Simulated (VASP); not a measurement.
# Si (C2) in VASP: further runs

The runs below take Si through single point, with LDA.

Everything below comes from runs of VASP 6.6.1. Logs are shortened: lines on timing, memory, paths and dates and some standing lists are left out, and cuts for length are marked.

## 1. The cell of the first run

The structure is monoclinic, space group C2 (No. 5). Conventional cell: a = 3.802 Å, b = 6.585 Å, c = 12.670 Å, α = 90.00°, β = 96.89°, γ = 90.00°. Within 3.1 Å of Si (site symmetry 1) lie 4 Si at 2.33 to 2.80 Å. Within 3.1 Å of Si (site symmetry 1) lie 4 Si at 2.33 to 2.35 Å. Si (site symmetry 1) has 4 Si at 2.33 to 2.35 Å within 3.1 Å. Within 3.1 Å of Si (site symmetry 1) lie 4 Si at 2.33 to 2.35 Å.

## 2. Single point, LDA

INCAR reads:

```
SYSTEM = Si
  PREC = Accurate
  ENCUT = 520
  EDIFF = 1E-6
  ISMEAR = 0
  SIGMA = 0.03
  LREAL = .FALSE.
  LASPH = .TRUE.
  NELM = 80
  ALGO = Normal
  ISIF = 2
  LWAVE = .FALSE.
  LCHARG = .TRUE.
  GGA = CA
  LELF = .TRUE.
  LVHAR = .TRUE.
  NBANDS = 26
```

KPOINTS reads:

```
regular mesh
0
G
  10 10 3
  0 0 0
```

POSCAR reads:

```
Si
1.0
   -3.8019754850      0.0000000000      0.0000000000
   -1.9009877425     -3.2926073546      0.0000000000
   -1.5207901940      0.0000000000     12.5782403681
Si
8
Direct
   -0.0292733250      0.3333333333      0.9065166459
    0.1707266750      0.3333333333      0.4065166459
    0.6040600083      0.6666666667      0.1565166459
    0.4040600083      0.6666666667      0.6565166459
    0.2959399917      0.3333333333      0.0934833541
    0.0959399917      0.3333333333      0.5934833541
    0.5292733250      0.6666666667      0.3434833541
    0.3292733250      0.6666666667      0.8434833541
```

Potentials or basis: VASP PAW LDA potentials, release 64 (Si).

Command:

```console
> cat potpaw_LDA.64/Si/POTCAR > POTCAR
> mpirun -np 1 vasp_std > vasp.out
```

OUTCAR:

```text
SYSTEM = Si
   PREC = Accurate
   ENCUT = 520
   EDIFF = 1E-6
   ISMEAR = 0
   LREAL = .FALSE.
   LASPH = .TRUE.
   NELM = 80
   ISIF = 2
   GGA = CA

 ion  position               nearest neighbor table
   1  0.971  0.333  0.907-   8 2.33   8 2.33   8 2.33   5 2.80
   2  0.171  0.333  0.407-   7 2.33   7 2.33   7 2.33   6 2.35
   3  0.604  0.667  0.157-   5 2.33   5 2.33   5 2.33   7 2.35
   4  0.404  0.667  0.657-   6 2.33   6 2.33   6 2.33   8 2.35
   5  0.296  0.333  0.093-   3 2.33   3 2.33   3 2.33   1 2.80
   6  0.096  0.333  0.593-   4 2.33   4 2.33   4 2.33   2 2.35
   7  0.529  0.667  0.343-   2 2.33   2 2.33   2 2.33   3 2.35
   8  0.329  0.667  0.843-   1 2.33   1 2.33   1 2.33   4 2.35

  LATTYP: Found a base centered monoclinic cell.
 ALAT       =     3.8019754850
 B/A-ratio  =     1.7320508076
 C/A-ratio  =     3.3324369188
 COS(beta)  =    -0.1200322796

  Lattice vectors:

 A1 = (   1.9009877425,  -3.2926073546,   0.0000000000)
 A2 = (   1.9009877425,   3.2926073546,   0.0000000000)
 A3 = (  -1.5207901940,   0.0000000000,  12.5782403681)

Analysis of symmetry for initial positions (statically):
=====================================================================
 Subroutine PRICEL returns:
 Original cell was already a primitive cell.

 Routine SETGRP: Setting up the symmetry group for a
 base centered monoclinic supercell.

 Subroutine GETGRP returns: Found  2 space group operations
 (whereof  1 operations were pure point group operations)
 out of a pool of  4 trial point group operations.

The static configuration has the point symmetry C_1 .
 The point group associated with its full space group is C_2 .

Analysis of symmetry for dynamics (positions and initial velocities):
=====================================================================
 Subroutine PRICEL returns:
 Original cell was already a primitive cell.

 Routine SETGRP: Setting up the symmetry group for a
 base centered monoclinic supercell.

 Subroutine GETGRP returns: Found  2 space group operations
 (whereof  1 operations were pure point group operations)
 out of a pool of  4 trial point group operations.

The dynamic configuration has the point symmetry C_1 .
 The point group associated with its full space group is C_2 .

 Subroutine INISYM returns: Found  2 space group operations
 (whereof  1 operations are pure point group operations),
 and found     1 'primitive' translations

[... 107 lines left out ...]
   LREAL  =      F    real-space projection
   EDIFFG = 0.1E-04   stopping-criterion for IOM
   NSW    =      0    number of steps for IOM
   IBRION =     -1    ionic relax: 0-MD 1-quasi-New 2-CG
   NFREE  =      0    steps in history (QN), initial steepest desc. (CG)
   ISIF   =      2    stress and relaxation
   ISYM   =      2    0-nonsym 1-usesym 2-fastsym
   POTIM  = 0.5000    time-step for ionic-motion
   TEBEG  =    0.0;   TEEND  =   0.0 temperature during run
   PSTRESS=    0.0 pullay stress
   NELECT =      32.0000    total number of electrons
   NUPDOWN=      -1.0000    fix difference up-down
   EMIN   =  10.00;   EMAX   =-10.00  energy-range for DOS
   EFERMI =   0.00;   METHOD = LEGACY
   ISMEAR =     0;   SIGMA  =   0.03  broadening in eV -4-tet -1-fermi 0-gaus
   EFERMI_NEDOS =   21; number of points for ismear=-14 and -15
   IALGO  =     38    algorithm
   IMIX   =      4    mixing-type and parameters
     AMIX     =   0.40;   BMIX     =  1.00
     AMIX_MAG =   1.60;   BMIX_MAG =  1.00
  volume/ion in A,a.u.               =      19.68       132.82
  Fermi-wavevector in a.u.,A,eV,Ry     =   0.962502  1.818866 12.604582  0.926411
  Thomas-Fermi vector in A             =   2.091967
   LORBIT       =      0    0 simple, 1 ext, 2 COOP (PROOUT), +10 PAW based schemes
   GGA     = CA    functional components
   LHFCALC =     F    Hartree Fock is set to
   AEXX    =    0.0000 exact exchange contribution
   IVDW    =     0    specifies the selected vdW correction
   LEPSILON=     F    determine dielectric tensor
   LRPA    =     F    only Hartree local field effects (RPA)
 non-spin polarized calculation
 Gauss-broadening in eV      SIGMA  =   0.03
  energy-cutoff  :      520.00
  volume of cell :      157.46
 maximum number of plane-waves:      4267
   NGX = 15   NGY = 15   NGZ = 47

 number of electron      31.9999998 magnetization

 Free energy of the ion-electron system (eV)
  ---------------------------------------------------
  ext. energy  EPLUGINS =         0.00000000
  ---------------------------------------------------
  free energy    TOTEN  =       -46.49933483 eV

  energy without entropy =      -46.49852112  energy(sigma->0) =      -46.49892797

 E-fermi :   5.9756     XC(G=0):  -9.7003

 val. band max:        5.9652169844   @ k =   0.5000   0.0000   0.3333
 cond. band min:       5.9768842869   @ k =   0.5000   0.2000   0.3333
 fundamental gap:      0.0116673025
 Fermi energy:         5.9755504531

 k-point     1 :       0.0000    0.0000    0.0000
  band No.  band energies     occupation
      1      -6.1170      2.00000
      2      -5.3568      2.00000
      3      -5.2902      2.00000
      4      -3.8330      2.00000
      5      -0.9856      2.00000
      6       1.8561      2.00000
[... 685 lines left out ...]
     25      11.3568      0.00000
     26      11.5503      0.00000

 [... further k-points ...]
[... 5 lines left out ...]
  --------------------------------------------------------------------------------------
  -------------------------------------------------------------------------------------
  Total       -2.4167355      0.1146119     -0.3058739      0.0000000      0.0000000      3.4556008
  in kB      -24.5906814      1.1661951     -3.1123177      0.0000000      0.0000000     35.1613065
  external PRESSURE =      -8.8456013 kB  Pullay stress =       0.0000000 kB

 VOLUME and BASIS-vectors are now :
 -----------------------------------------------------------------------------
  energy-cutoff  :      520.00
  volume of cell :      157.46
      direct lattice vectors                 reciprocal lattice vectors
    -3.801975485  0.000000000  0.000000000    -0.263021159  0.151855337 -0.031800951
    -1.900987742 -3.292607355  0.000000000     0.000000000 -0.303710674  0.000000000
    -1.520790194  0.000000000 12.578240368     0.000000000  0.000000000  0.079502376

 POSITION                                       TOTAL-FORCE (eV/Angst)
 -----------------------------------------------------------------------------------
     -5.70296     -1.09754     11.40238        -0.942717      0.147512      0.740188
     -1.90099     -1.09754      5.11326         0.004532     -0.006015     -0.013453
     -3.80198     -2.19507      1.96870        -0.060061     -0.056151      0.002496
     -3.80198     -2.19507      8.25782        -0.119201     -0.085346     -0.122105
     -1.90099     -1.09754      1.17586         0.942717      0.147512     -0.740188
     -1.90099     -1.09754      7.46498        -0.004532     -0.006015      0.013453
     -3.80198     -2.19507      4.32042         0.119201     -0.085346      0.122105
     -3.80198     -2.19507     10.60954         0.060061     -0.056151     -0.002496
 -----------------------------------------------------------------------------------
    total drift:                                0.000005      0.000068      0.000001

  FREE ENERGIE OF THE ION-ELECTRON SYSTEM (eV)
  ---------------------------------------------------
  free  energy   TOTEN  =       -46.4993348256 eV

  energy  without entropy=      -46.4985211211  energy(sigma->0) =      -46.49892797
```

OSZICAR:

```text
N       E                     dE             d eps       ncg     rms          rms(c)
DAV:   1     0.655228065034E+02    0.65523E+02   -0.12109E+04  4472   0.101E+03
DAV:   2    -0.417843364335E+02   -0.10731E+03   -0.99834E+02  5614   0.152E+02
DAV:   3    -0.474512724754E+02   -0.56669E+01   -0.55533E+01  5954   0.318E+01
DAV:   4    -0.475538473305E+02   -0.10257E+00   -0.10223E+00  5646   0.536E+00
DAV:   5    -0.475561536928E+02   -0.23064E-02   -0.23040E-02  5886   0.754E-01    0.998E+00
DAV:   6    -0.467980653849E+02    0.75809E+00   -0.41221E-01  5638   0.285E+00    0.587E+00
DAV:   7    -0.465024422597E+02    0.29562E+00   -0.69984E-01  4968   0.321E+00    0.698E-01
DAV:   8    -0.464999813830E+02    0.24609E-02   -0.46623E-02  5822   0.116E+00    0.489E-01
DAV:   9    -0.464994786954E+02    0.50269E-03   -0.79621E-03  5268   0.404E-01    0.125E-01
DAV:  10    -0.464993138540E+02    0.16484E-03   -0.11042E-03  5712   0.168E-01    0.597E-02
DAV:  11    -0.464993281332E+02   -0.14279E-04   -0.17418E-04  5804   0.744E-02    0.380E-02
DAV:  12    -0.464993357726E+02   -0.76394E-05   -0.34735E-05  5104   0.264E-02    0.157E-02
DAV:  13    -0.464993348256E+02    0.94695E-06   -0.66046E-06  5684   0.135E-02
   1 F= -.46499335E+02 E0= -.46498928E+02  d E =-.813705E-03
```

Run time: 8.6 min. Hardware: 1 thread of Intel Xeon 8259CL, shared host; peak memory 0.36 GiB.

What came out:

```
Free energy            : -46.4993 eV
Pressure               : -0.9 GPa
Largest force          : 1.208 eV/Å
Band gap on the k mesh : zero (band 16 reaches 6.25 eV, above the bottom of band 17 at 5.90 eV)
```

Forces in eV/Å, atoms in the order of the input:
```
Si  -0.943  0.148  0.740
Si   0.005 -0.006 -0.013
Si  -0.060 -0.056  0.002
Si  -0.119 -0.085 -0.122
Si   0.943  0.148 -0.740
Si  -0.005 -0.006  0.013
Si   0.119 -0.085  0.122
Si   0.060 -0.056 -0.002
```

Caveat: forces of over 1 eV/Å act on the atoms, so gaps and moduli don't describe the material at rest.

## 3. Single point, LDA

INCAR reads:

```
SYSTEM = Si
PREC = Accurate ; ENCUT = 520
EDIFF = 1E-6 ; ISMEAR = 0
SIGMA = 0.03 ; LREAL = .False.
LASPH = .True. ; NELM = 80
ALGO = Normal ; ISIF = 2
LWAVE = .False. ; LCHARG = .True.
GGA = CA ; LELF = .True.
LVHAR = .True. ; NBANDS = 26
```

KPOINTS reads:

```
regular mesh
0
Gamma
  10 10 3
  0 0 0
```

POSCAR reads:

```
Si
1.0
   -3.8019754850      0.0000000000      0.0000000000
   -1.9009877425     -3.2926073546      0.0000000000
   -1.1405926455      0.0000000000     12.5782403681
Si
8
Direct
    0.0613783396      0.3333333333      0.9065166459
    0.2113783396      0.3333333333      0.4065166459
    0.6197116729      0.6666666667      0.1565166459
    0.4697116729      0.6666666667      0.6565166459
    0.3052883271      0.3333333333      0.0934833541
    0.1552883271      0.3333333333      0.5934833541
    0.5636216604      0.6666666667      0.3434833541
    0.4136216604      0.6666666667      0.8434833541
```

Potentials or basis: VASP PAW LDA potentials, release 64 (Si).

Command:

```console
> cat potpaw_LDA.64/Si/POTCAR > POTCAR
> mpirun -np 1 vasp_std > vasp.out
```

Run time: 8.7 min. Hardware: 1 thread of Intel Xeon 8259CL, shared host; peak memory 0.36 GiB.

The run converged. Its results:

| Property | Result |
| --- | --- |
| Free energy | -46.9436 eV |
| Pressure | -0.8 GPa |
| Largest force | 1.347 eV/Å |

Forces in eV/Å, atoms in the order of the input:
```
Si  -1.081  0.106  0.797
Si  -0.013  0.003 -0.004
Si  -0.104 -0.058 -0.014
Si  -0.160 -0.051 -0.068
Si   1.081  0.106 -0.797
Si   0.013  0.003  0.004
Si   0.160 -0.051  0.068
Si   0.104 -0.058  0.014
```

Stress tensor (GPa, compression positive):
```
-1.46  0.00  4.02
 0.00  0.28  0.00
 4.02  0.00 -1.18
```

Levels at points of the mesh, in eV from the Fermi level:
```csv
k point,band 13,band 14,band 15,band 16,band 17,band 18,band 19,band 20
"(0.00, 0.00, 0.00)",-0.68,-0.33,-0.08,0.01,1.19,1.61,1.94,2.00
"(0.50, 0.00, 0.00)",-2.57,-2.38,-1.84,-1.40,0.21,0.36,0.80,1.20
"(0.00, 0.50, 0.00)",-2.50,-2.18,-2.08,-1.60,0.23,0.46,0.92,1.53
```

Caveat: forces of over 1 eV/Å act on the atoms, so gaps and moduli don't describe the material at rest.

## 4. Single point, LDA

INCAR reads:

```
SYSTEM = Si
  PREC = Accurate
  ENCUT = 520
  EDIFF = 1E-6
  ISMEAR = 0
  SIGMA = 0.03
  LREAL = .FALSE.
  LASPH = .TRUE.
  NELM = 100
  ALGO = Normal
  ISIF = 2
  LWAVE = .FALSE.
  LCHARG = .FALSE.
  NBANDS = 26
```

KPOINTS reads:

```
Automatic mesh
0
G
  10 10 3
  0 0 0
```

POSCAR reads:

```
Si
1.0
   -3.8019754850      0.0000000000      0.0000000000
   -1.9009877425     -3.2926073546      0.0000000000
   -0.7603950970      0.0000000000     12.5782403681
Si
8
Direct
    0.1520300042      0.3333333333      0.9065166459
    0.2520300042      0.3333333333      0.4065166459
    0.6353633375      0.6666666667      0.1565166459
    0.5353633375      0.6666666667      0.6565166459
    0.3146366625      0.3333333333      0.0934833541
    0.2146366625      0.3333333333      0.5934833541
    0.5979699958      0.6666666667      0.3434833541
    0.4979699958      0.6666666667      0.8434833541
```

Potentials or basis: VASP PAW LDA potentials, release 64 (Si).

Command:

```console
> cat potpaw_LDA.64/Si/POTCAR > POTCAR
> mpirun -np 1 vasp_std > vasp.out
```

OUTCAR:

```text
SYSTEM = Si
   PREC = Accurate
   ENCUT = 520
   EDIFF = 1E-6
   ISMEAR = 0
   LREAL = .FALSE.
   LASPH = .TRUE.
   NELM = 100
   ISIF = 2

 ion  position               nearest neighbor table
   1  0.152  0.333  0.907-   8 2.33   8 2.33   8 2.33   5 2.47
   2  0.252  0.333  0.407-   7 2.33   7 2.33   7 2.33   6 2.35
   3  0.635  0.667  0.157-   5 2.33   5 2.33   5 2.33   7 2.35
   4  0.535  0.667  0.657-   6 2.33   6 2.33   6 2.33   8 2.35
   5  0.315  0.333  0.093-   3 2.33   3 2.33   3 2.33   1 2.47
   6  0.215  0.333  0.593-   4 2.33   4 2.33   4 2.33   2 2.35
   7  0.598  0.667  0.343-   2 2.33   2 2.33   2 2.33   3 2.35
   8  0.498  0.667  0.843-   1 2.33   1 2.33   1 2.33   4 2.35

  LATTYP: Found a base centered monoclinic cell.
 ALAT       =     3.8019754850
 B/A-ratio  =     1.7320508076
 C/A-ratio  =     3.3143831731
 COS(beta)  =    -0.0603430532

  Lattice vectors:

 A1 = (   1.9009877425,  -3.2926073546,   0.0000000000)
 A2 = (   1.9009877425,   3.2926073546,   0.0000000000)
 A3 = (  -0.7603950970,   0.0000000000,  12.5782403681)

Analysis of symmetry for initial positions (statically):
[... 188 lines left out ...]

 val. band max:        6.2150387603   @ k =   0.0000   0.0000   0.0000
 cond. band min:       6.4820711703   @ k =   0.4000   0.0000   0.3333
 fundamental gap:      0.2670324099
 Fermi energy:         6.3465723481

 k-point     1 :       0.0000    0.0000    0.0000
  band No.  band energies     occupation
      1      -6.1296      2.00000
      2      -5.3442      2.00000
      3      -5.3164      2.00000
      4      -3.8117      2.00000
      5      -1.0772      2.00000
      6       1.8871      2.00000
[... 685 lines left out ...]
     25      11.5558      0.00000
     26      11.5986      0.00000

 [... further k-points ...]
[... 5 lines left out ...]
  --------------------------------------------------------------------------------------
  -------------------------------------------------------------------------------------
  Total       -0.6109798      0.1814931     -1.0149040      0.0000000      0.0000000      2.7274639
  in kB       -6.2168200      1.8467224    -10.3268147      0.0000000      0.0000000     27.7523932
  external PRESSURE =      -4.8989708 kB  Pullay stress =       0.0000000 kB

 VOLUME and BASIS-vectors are now :
 -----------------------------------------------------------------------------
  energy-cutoff  :      520.00
  volume of cell :      157.46
      direct lattice vectors                 reciprocal lattice vectors
    -3.801975485  0.000000000  0.000000000    -0.263021159  0.151855337 -0.015900475
    -1.900987742 -3.292607355  0.000000000     0.000000000 -0.303710674  0.000000000
    -0.760395097  0.000000000 12.578240368     0.000000000  0.000000000  0.079502376

 POSITION                                       TOTAL-FORCE (eV/Angst)
 -----------------------------------------------------------------------------------
     -1.90099     -1.09754     11.40238        -0.740119      0.058825      0.573318
     -1.90099     -1.09754      5.11326        -0.012207      0.001576     -0.000406
     -3.80198     -2.19507      1.96870        -0.100738     -0.039871     -0.013990
     -3.80198     -2.19507      8.25782        -0.124965     -0.020530     -0.028996
     -1.90099     -1.09754      1.17586         0.740119      0.058825     -0.573318
     -1.90099     -1.09754      7.46498         0.012207      0.001576      0.000406
     -3.80198     -2.19507      4.32042         0.124965     -0.020530      0.028996
     -3.80198     -2.19507     10.60954         0.100738     -0.039871      0.013990
 -----------------------------------------------------------------------------------
    total drift:                               -0.000003      0.000003     -0.000001

  FREE ENERGIE OF THE ION-ELECTRON SYSTEM (eV)
  ---------------------------------------------------
  free  energy   TOTEN  =       -47.3222328939 eV

  energy  without entropy=      -47.3222328939  energy(sigma->0) =      -47.32223289
```

stdout:

```text
POSCAR found type information on POSCAR Si
 POSCAR found :  1 types and       8 ions
 scaLAPACK will be used
 LDA part: xc-table for (Slater(with rela. corr.)+CA(PZ))
 , standard interpolation
 POSCAR, INCAR and KPOINTS ok, starting setup
 FFT: planning ... GRIDC
 FFT: planning ... GRID_SOFT
 FFT: planning ... GRID
 WAVECAR not read
 entering main loop
```

It took 7.7 min on 1 thread of Intel Xeon 8259CL, shared host; peak memory 0.36 GiB.

What came out:

```yaml
Free_energy: -47.3222 eV
Pressure: -0.5 GPa
Largest_force: 0.938 eV/Å
Band_gap_on_the_k_mesh: 0.27 eV, indirect (least direct gap 1.11 eV)
```

Forces on the atoms (eV/Å):
```
Si  -0.740  0.059  0.573
Si  -0.012  0.002  0.000
Si  -0.101 -0.040 -0.014
Si  -0.125 -0.021 -0.029
Si   0.740  0.059 -0.573
Si   0.012  0.002  0.000
Si   0.125 -0.021  0.029
Si   0.101 -0.040  0.014
```

Stress tensor (GPa, compression positive):
```
-0.62  0.00  2.78
 0.00  0.18  0.00
 2.78  0.00 -1.03
```

A k mesh can miss the band edges.

## 5. Overview

| cell | gap on the mesh (eV) | pressure (GPa) | largest force (eV/Å) |
| --- | --- | --- | --- |
| a = 3.802, b = 3.802, c = 12.670 Å, angles 86.6, 83.1, 60.0°, 8 atoms | none | -0.9 | 1.21 |
| a = 3.802, b = 3.802, c = 12.630 Å, angles 87.4, 84.8, 60.0°, 8 atoms | - | -0.8 | 1.35 |
| a = 3.802, b = 3.802, c = 12.601 Å, angles 88.3, 86.5, 60.0°, 8 atoms | 0.27 | -0.5 | 0.94 |

Alike in all rows: task single point; level LDA; potentials or basis VASP PAW LDA potentials, release 64 (Si); no spin polarisation; k mesh 10 × 10 × 3; cutoff (eV) 520; smearing gaussian 0.03 eV.

Caveats: forces of over 1 eV/Å act on the atoms, so gaps and moduli don't describe the material at rest (some runs).

Total energies depend on the potentials used, so only differences within one code and one set of settings carry meaning.
